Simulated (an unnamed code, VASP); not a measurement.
# HfF4 (C2/c) in two plane-wave programs, part 3 of 3

One calculation is typed for both programs; each brings its own data sets. How far apart do they land? Of the first pair: The structure shown is the start of the unnamed-code relaxation below; VASP solves that cell, so the two are compared at the walk's first step.

VASP 6.6.1 and the unnamed code.

So far. Step 4 (Differences): The forces differ by 29 meV/Å r.m.s., which is 53.8 % of the r.m.s. force of 0.054 eV/Å (both taken over all components). Step 5 (unnamed code: relaxation, LDA): This is the run of step 2 again, met here at its other cell.

## (6) VASP: single point, LDA, relaxed cell, pair 2

Level of this step: LDA; plane waves and PAW (Hf_pv, F) (VASP).

The same cell, functional (in two slightly different forms), mesh and smearing now go to VASP, with its own data sets.

INCAR

```
SYSTEM = HfF4
PREC = Accurate
ENCUT = 600
EDIFF = 1E-06
NELM = 120
ISMEAR = -1
SIGMA = 0.01
LREAL = .FALSE.
ALGO = Normal
GGA = PW92
NBANDS = 136
LASPH = .TRUE.
LORBIT = 11
LWAVE = .FALSE.
LCHARG = .FALSE.
ISIF = 2
GGA_COMPAT = .FALSE.
EFERMI = MIDGAP
KPAR = 4
```

POSCAR

```
HfF4
1.0
    5.8023548770     -4.8975758559     -0.0045817733
    5.8023548770      4.8975758559     -0.0045817733
   -4.4770560193      0.0000000000      6.1249476628
Hf F
6 24
Direct
    0.7859783364      0.2140216636      0.2500000000
    0.2140216636      0.7859783364      0.7500000000
    0.6338448022      0.7766109015      0.3328208054
    0.2233890985      0.3661551978      0.1671791946
    0.3661551978      0.2233890985      0.6671791946
    0.7766109015      0.6338448022      0.8328208054
    0.7416121051      0.6822421094      0.1057938991
    0.3177578906      0.2583878949      0.3942061009
    0.2583878949      0.3177578906      0.8942061009
    0.6822421094      0.7416121051      0.6057938991
    0.5992808412      0.1824523153      0.9255952700
    0.8175476847      0.4007191588      0.5744047300
    0.6075577361      0.3924422639      0.7500000000
    0.3924422639      0.6075577361      0.2500000000
    0.4979622619      0.7388975729      0.7823773699
    0.2611024271      0.5020377381      0.7176226301
    0.5020377381      0.2611024271      0.2176226301
    0.7388975729      0.4979622619      0.2823773699
    0.2769203846      0.9699336998      0.6503389988
    0.0300663002      0.7230796154      0.8496610012
    0.7230796154      0.0300663002      0.3496610012
    0.9699336998      0.2769203846      0.1503389988
    0.5000000000      1.0000000000      0.5000000000
    1.0000000000      0.5000000000      0.0000000000
    0.9361272198      0.8297172085      0.5441596670
    0.1702827915      0.0638727802      0.9558403330
    0.0638727802      0.1702827915      0.4558403330
    0.8297172085      0.9361272198      0.0441596670
    0.1824523153      0.5992808412      0.4255952700
    0.4007191588      0.8175476847      0.0744047300
```

KPOINTS

```
Automatic mesh
0
Gamma
4 4 5
0 0 0
```

PAW data sets: Hf_pv and F (LDA family, release 64).

Command:

```
> mpirun -np 4 vasp_std
```

The log of the run:

```text
[banner, memory and clock lines left out]
running    4 mpi-ranks, on    1 nodes
[...]
[... a notice as in an earlier step ...]

 [... a notice as in an earlier step ...]

 LDA part: xc-table for (Slater(with rela. corr.)+PW92), standard interpolation
 POSCAR, INCAR and KPOINTS ok, starting setup
[...]
entering main loop
       N       E                     dE             d eps       ncg     rms          rms(c)
DAV:   1     0.191686070486E+04    0.19169E+04   -0.14773E+05  7384   0.188E+03
DAV:   2    -0.137670630623E+03   -0.20545E+04   -0.20049E+04  8728   0.474E+02
DAV:   3    -0.262277126884E+03   -0.12461E+03   -0.12413E+03  8128   0.111E+02
DAV:   4    -0.264265778848E+03   -0.19887E+01   -0.19845E+01  8648   0.151E+01
[...]
DAV:  13    -0.236746479818E+03   -0.22557E-05   -0.17901E-04  8232   0.581E-02    0.301E-02
DAV:  14    -0.236746476237E+03    0.35811E-05   -0.77373E-05  8360   0.301E-02    0.940E-03
DAV:  15    -0.236746475985E+03    0.25251E-06   -0.46160E-06  7176   0.822E-03
   1 F= -.23674648E+03 E0= -.23674648E+03  d E =0.000000E+00
```

Parts of OUTCAR (step 6):

```text
  Total       -6.3998618     -6.8225452     -5.9647948      0.0000000      0.0000000      0.6082811
  in kB      -29.4723037    -31.4188229    -27.4687563      0.0000000      0.0000000      2.8012238
  external PRESSURE =     -29.4532943 kB  Pullay stress =       0.0000000 kB

 POSITION                                       TOTAL-FORCE (eV/Angst)
 -----------------------------------------------------------------------------------
      4.68309     -2.80120      1.52666         0.000000      0.011116     -0.000000
      2.44456      2.80120      4.58913         0.000000     -0.011116     -0.000000
      6.69391      0.69921      2.03205         0.018111     -0.007449      0.027750
      2.67227      0.69921      1.02126        -0.018111     -0.007449     -0.027750
      0.43375     -0.69921      4.08374        -0.018111      0.007449     -0.027750
      4.45538     -0.69921      5.09452         0.018111      0.007449      0.027750
      7.78806     -0.29077      0.64146        -0.006217      0.061610     -0.011786
      1.57812     -0.29077      2.41185         0.006217      0.061610      0.011786
     -0.66041      0.29077      5.47433         0.006217     -0.061610      0.011786
      5.54953      0.29077      3.70393        -0.006217     -0.061610     -0.011786
      0.39195     -2.04145      5.66564        -0.010709      0.057766      0.007661
      4.49717     -2.04145      3.51262         0.010709      0.057766     -0.007661
      2.44456     -1.05354      4.58913        -0.000000      0.056538     -0.000000
      4.68309      1.05354      1.52666         0.000000     -0.056538     -0.000000
[...]
-----------------------------------------------------------------------------------
    total drift:                                0.000000      0.000000     -0.000000

  FREE ENERGIE OF THE ION-ELECTRON SYSTEM (eV)
  ---------------------------------------------------
  free  energy   TOTEN  =      -236.7464759848 eV

  energy  without entropy=     -236.7464759848  energy(sigma->0) =     -236.74647598

[... 1 part as in an earlier step ...]

[... 2 further parts left out ...]
[key lines of the parts left out:]
E-fermi :   1.4900
```

The run ends at a pressure of -2.95 GPa, with forces up to 0.066 eV/Å.

## (7) Side by side

What differs besides the data sets and the points named for the pairs above, as far as they apply: the data sets hold 324 valence electrons in the unnamed code (on its default PAW (the set named soft_2) files) and 228 in VASP; the cutoff is 420 eV in the unnamed code and 600 eV in VASP; the unnamed code's pressure holds a Pulay correction, VASP's none. Total energies have different zeros and are not compared.

Compared:

| quantity | unnamed code | VASP | difference |
| --- | --- | --- | --- |
| pressure (GPa) | -0.02 | -2.95 | +2.92 |
| gap on the k mesh (eV) | 5.413 | 5.331 | +0.083 |

Forces on 7 of the 30 atoms, those with the largest forces and the largest differences (eV/Å; atoms numbered as in POSCAR):

| atom | unnamed code x, y, z | VASP x, y, z |
| --- | --- | --- |
| F7 | 0.000, 0.001, 0.000 | -0.006, 0.062, -0.012 |
| F8 | 0.000, 0.001, 0.000 | 0.006, 0.062, 0.012 |
| F10 | 0.000, -0.001, 0.000 | -0.006, -0.062, -0.012 |
| F25 | 0.000, 0.001, 0.000 | -0.051, -0.040, 0.009 |
| F26 | 0.000, 0.001, 0.000 | 0.051, -0.040, -0.009 |
| F27 | 0.000, -0.001, 0.000 | 0.051, 0.040, -0.009 |
| F28 | 0.000, -0.001, 0.000 | -0.051, 0.040, 0.009 |

The forces differ by 31 meV/Å r.m.s., where the r.m.s. force is 0.001 eV/Å in the unnamed code and 0.031 eV/Å in VASP: the atoms lie near their places of rest in the unnamed code, so a percentage would say little (all taken over all components). A gap on the mesh is an upper bound, since the band edges may lie between its points; neither run holds spin-orbit coupling, which can move the band edges of a compound of Hf.

## (8) Summary of results

| Property | Result |
| --- | --- |
| r.m.s. force difference (single point, LDA, start cell, pair 1) | 29 meV/Å |
| r.m.s. force difference (single point, LDA, relaxed cell, pair 2) | 31 meV/Å |
| difference in pressure (single point, LDA, relaxed cell, pair 2) | 2.9 GPa |
| difference in gap on the k mesh (single point, LDA, relaxed cell, pair 2) | 0.083 eV |

The difference in pressure is 2.9 GPa (single point, LDA, relaxed cell, pair 2), beyond the 1 GPa picked in this series as the mark of a large difference. The data sets hold unlike numbers of valence electrons (324 in the unnamed code and 228 in VASP), so part of the differences may come from the potentials. What causes the difference of the single point, LDA, start cell, pair 1 pair stays open here. By the marks of this series, far apart in the single point, LDA, relaxed cell, pair 2 pair: the r.m.s. force difference, 31 meV/Å, the difference in pressure, 2.9 GPa and the difference in gap on the k mesh, 0.083 eV. What causes the difference of the single point, LDA, relaxed cell, pair 2 pair stays open here. How closely two codes agree says nothing of how well the functional describes the real material.

[Lines on the potential files, build, host, timing and source positions are cut from VASP's logs without a mark.]

[Logs are printed without paths, hosts, clocks, repeated set-up lines and the standing remarks that a program may print on its own settings, such as how far it seeks lower states.]

[Hosts, paths, dates, database ids (printed as entryN), source tags and the programs' standing remarks are cut or masked in the printed files.]

[VASP runs that did not converge can be left out without a line of their own.]
